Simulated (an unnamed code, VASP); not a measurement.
# Cross-check of ZrO2 between VASP and the unnamed code, part 2 of 2

Wanted: the spread between two codes on one cell, functional and k mesh. The structure shown is the end of the unnamed-code relaxation below.

VASP 6.6.1 and the unnamed code.

So far. Step 3 (VASP: single point, PBEsol, pair 1): The run ends at a pressure of -3.73 GPa, with forces up to 0.030 eV/Å.

### 4. Side by side

Known differences besides the potentials themselves: the unnamed code makes its cores anew for this functional, VASP keeps those of its PBE data sets; the unnamed code's pressure holds a Pulay correction, VASP's none. Total energies have different zeros and are not compared.

Compared:

```tsv
quantity	unnamed code	VASP	difference
pressure (GPa)	-4.00	-3.73	-0.27
gap on the k mesh (eV)	3.606	3.598	+0.008
```

The largest component of a force difference here is 22 meV/Å. A gap on the mesh is an upper bound, since the band edges may lie between its points.

### 5. The unnamed code: relaxation, PBEsol

This run makes the geometry at which the two programs are then compared. The cell compared in this pair holds 126.40 Å³, against 142.65 Å³ for the pair before.

The structure compared here is the end of the unnamed-code relaxation.

File input.yaml:

```yaml
crystal:
  lattice:
    - [5.1278250291, 0.0, -0.0175184021]
    - [0.0, 5.2114257727, 0.0]
    - [-0.8659381829, 0.0, 5.2242298263]
  atoms:
    - { symbol: Zr, position: [0.2771570427, 0.0432543268, 0.2094620427] }
    - { symbol: Zr, position: [0.7228429573, 0.5432543268, 0.2905379573] }
    - { symbol: Zr, position: [0.7228429573, 0.9567456732, 0.7905379573] }
    - { symbol: Zr, position: [0.2771570427, 0.4567456732, 0.7094620427] }
    - { symbol: O, position: [0.0700269611, 0.336551463, 0.341273038] }
    - { symbol: O, position: [0.9299730389, 0.836551463, 0.158726962] }
    - { symbol: O, position: [0.9299730389, 0.663448537, 0.658726962] }
    - { symbol: O, position: [0.0700269611, 0.163448537, 0.841273038] }
    - { symbol: O, position: [0.4486463154, 0.757720988, 0.4795417862] }
    - { symbol: O, position: [0.5513536846, 0.257720988, 0.0204582138] }
    - { symbol: O, position: [0.5513536846, 0.242279012, 0.5204582138] }
    - { symbol: O, position: [0.4486463154, 0.742279012, 0.9795417862] }
kpoints:
  mp_grid: { grid: [6, 6, 6] }
scf:
  occupations: { method: fermi_dirac, width: 0.02 }
hamiltonian:
  xc: pbesol
  pseudopotentials: { kind: paw, paw: { folder: soft_1 }, xc_functional: pbe }
basis:
  ecutwfc: 600
output:
  forces: true
  stress: true
relax:
  f_tol: 0.005
  max_steps: 70
  cell: { stress_tol: 0.02, p_target: 15 }
```

Command:

```bash
> dft run input.yaml --threads 4 --pin off --max-ram 10240MiB --backend cpu --events-out ev --progress --plain --runs-dir out
```

Numbers of over 12 decimals in the logs are rounded to 6 here.

Log:

```text
[...]
Crystal: 12 atoms, lattice volume = 139.529 Å³
Basis set: ecut = 600 eV, 4651 PW (Γ), exchange–correlation on 90×90×90 points (8 copies of the dense FFT grid, shifted against one another)
Bands: 60, of which v1, the nominal top of the filled ones, is band 48 counted from 1 (47 counted from 0)
Symmetry: 4 space group operations
[...]
k-points: 80 of 216
[...]
- { symbol: O, position: [0.099993, 0.386642, 0.295266] }
    - { symbol: O, position: [0.900007, 0.886642, 0.204734] }
    - { symbol: O, position: [0.900007, 0.613358, 0.704734] }
    - { symbol: O, position: [0.099993, 0.113358, 0.795266] }
    - { symbol: O, position: [0.443615, 0.761410, 0.491493] }
    - { symbol: O, position: [0.556385, 0.261410, 0.00850733] }
    - { symbol: O, position: [0.556385, 0.238590, 0.508507] }
    - { symbol: O, position: [0.443615, 0.738590, 0.991493] }
[key lines of the parts left out:]
SCF converged after 6 iterations
Free energy (F): -21022.650046 eV
Fermi energy:    14.036190 eV
P = ⅓ Tr σ = 14.9946 GPa (149.946 kbar)
```

Together with a second run for the bands (not shown), it took 2.3 min on 4 threads of Arm Neoverse V2, shared host.

### 6. VASP: single point, PBEsol, pair 2

The same cell, functional, mesh and smearing now go to VASP, with its own data sets.

File INCAR:

```
SYSTEM = ZrO2
PREC = Accurate
ENCUT = 600
EDIFF = 1E-06
NELM = 120
ISMEAR = -1
SIGMA = 0.02
LREAL = .FALSE.
ALGO = Normal
GGA = PS
NBANDS = 60
LASPH = .TRUE.
LORBIT = 11
LWAVE = .FALSE.
LCHARG = .FALSE.
ISIF = 2
GGA_COMPAT = .FALSE.
EFERMI = MIDGAP
KPAR = 2
```

File POSCAR:

```
ZrO2
1.0
    4.9297665065      0.0000000000      0.1329669377
    0.0000000000      5.1998959299      0.0000000000
   -0.6802419102      0.0000000000      4.9126464557
Zr O
4 8
Direct
    0.2749819062      0.0372771649      0.2174633211
    0.7250180938      0.5372771649      0.2825366789
    0.7250180938      0.9627228351      0.7825366789
    0.2749819062      0.4627228351      0.7174633211
    0.0999926467      0.3866418142      0.2952663520
    0.9000073533      0.8866418142      0.2047336480
    0.9000073533      0.6133581858      0.7047336480
    0.0999926467      0.1133581858      0.7952663520
    0.4436149312      0.7614098230      0.4914926746
    0.5563850688      0.2614098230      0.0085073254
    0.5563850688      0.2385901770      0.5085073254
    0.4436149312      0.7385901770      0.9914926746
```

File KPOINTS:

```
Automatic mesh
0
Gamma
6 6 6
0 0 0
```

PAW data sets: Zr_sv and O (PBE family, release 64).

Command:

```bash
> mpirun -np 2 vasp_std
```

Log:

```text
[banner, memory and clock lines left out]
running    2 mpi-ranks, on    1 nodes
[...]
[... a notice as in an earlier step ...]

 LDA part: xc-table for (Slater+PW92), standard interpolation
 POSCAR, INCAR and KPOINTS ok, starting setup
[...]
entering main loop
       N       E                     dE             d eps       ncg     rms          rms(c)
DAV:   1     0.102872993419E+04    0.10287E+04   -0.58888E+04  9600   0.184E+03
DAV:   2    -0.520111394436E+02   -0.10807E+04   -0.10386E+04 11420   0.496E+02
DAV:   3    -0.134666913841E+03   -0.82656E+02   -0.82165E+02 12760   0.131E+02
DAV:   4    -0.140528507491E+03   -0.58616E+01   -0.58551E+01 15120   0.274E+01
[...]
DAV:  13    -0.119644369480E+03    0.17527E-04   -0.19518E-04 10824   0.698E-02    0.305E-02
DAV:  14    -0.119644366015E+03    0.34647E-05   -0.24941E-05 11040   0.255E-02    0.245E-03
DAV:  15    -0.119644366499E+03   -0.48375E-06   -0.10139E-06  6776   0.597E-03
   1 F= -.11964437E+03 E0= -.11964437E+03  d E =0.000000E+00
```

Hardware: 2 MPI ranks of Intel Xeon Platinum 8259CL at 2.50GHz (Skylake/Cascade Lake), shared host.

From OUTCAR (step 6):

```text
  Total       12.2718590     12.2149317     12.0425334      0.0000000      0.0000000      0.0747693
  in kB      155.5483655    154.8268001    152.6416161      0.0000000      0.0000000      0.9477168
  external PRESSURE =     154.3389272 kB  Pullay stress =       0.0000000 kB

 POSITION                                       TOTAL-FORCE (eV/Angst)
 -----------------------------------------------------------------------------------
      1.20767      0.19384      1.10488         0.023983     -0.001470      0.001398
      3.38198      2.79379      1.48441        -0.023983     -0.001470     -0.001398
      3.04186      5.00606      3.94073        -0.023983      0.001470     -0.001398
      0.86755      2.40611      3.56121         0.023983      0.001470      0.001398
      0.29209      2.01050      1.46383         0.028643      0.002824     -0.006171
      4.29756      4.61045      1.12546        -0.028643      0.002824      0.006171
      3.95744      3.18940      3.58178        -0.028643     -0.002824      0.006171
     -0.04803      0.58945      3.92016         0.028643     -0.002824     -0.006171
      1.85258      3.95925      2.47352        -0.008683     -0.003671      0.005877
      2.73706      1.35930      0.11577         0.008683     -0.003671     -0.005877
      2.39694      1.24064      2.57210         0.008683      0.003671     -0.005877
      1.51246      3.84059      4.92984        -0.008683      0.003671      0.005877
 -----------------------------------------------------------------------------------
    total drift:                                0.000000      0.000000     -0.000000

  FREE ENERGIE OF THE ION-ELECTRON SYSTEM (eV)
  ---------------------------------------------------
  free  energy   TOTEN  =      -119.6443664992 eV

  energy  without entropy=     -119.6443664992  energy(sigma->0) =     -119.64436650

[... 1 part as in an earlier step ...]

[... 2 further parts left out ...]
[key lines of the parts left out:]
E-fermi :   8.9273
```

The run ends at a pressure of 15.43 GPa, with forces up to 0.029 eV/Å.

### 7. Differences

Compared:

```tsv
quantity	unnamed code	VASP	difference
pressure (GPa)	14.99	15.43	-0.44
gap on the k mesh (eV)	4.265	4.254	+0.011
```

The largest component of a force difference here is 29 meV/Å. A gap on the mesh is an upper bound, since the band edges may lie between its points.

### 8. Outcome

- difference in gap on the k mesh (single point, PBEsol, pair 1): 0.0084 eV
- r.m.s. force difference (single point, PBEsol, pair 1): 11 meV/Å
- r.m.s. force difference (single point, PBEsol, pair 2): 13 meV/Å

In words: The r.m.s. force difference is 13 meV/Å (single point, PBEsol, pair 2), beyond the 12 meV/Å picked in this series as the mark of a large difference. What causes the difference of the single point, PBEsol, pair 2 pair stays open here. How closely two codes agree says nothing of how well the functional describes the real material.

[Lines on the potential files, build, host, timing and source positions are cut from VASP's logs without a mark.]

[Logs are printed without paths, hosts, clocks, repeated set-up lines and the standing remarks that a program may print on its own settings, such as how far it seeks lower states.]

[Hosts, paths, dates, database ids (printed as entryN), source tags and the programs' standing remarks are cut or masked in the printed files.]

[VASP runs that did not converge can be left out without a line of their own.]
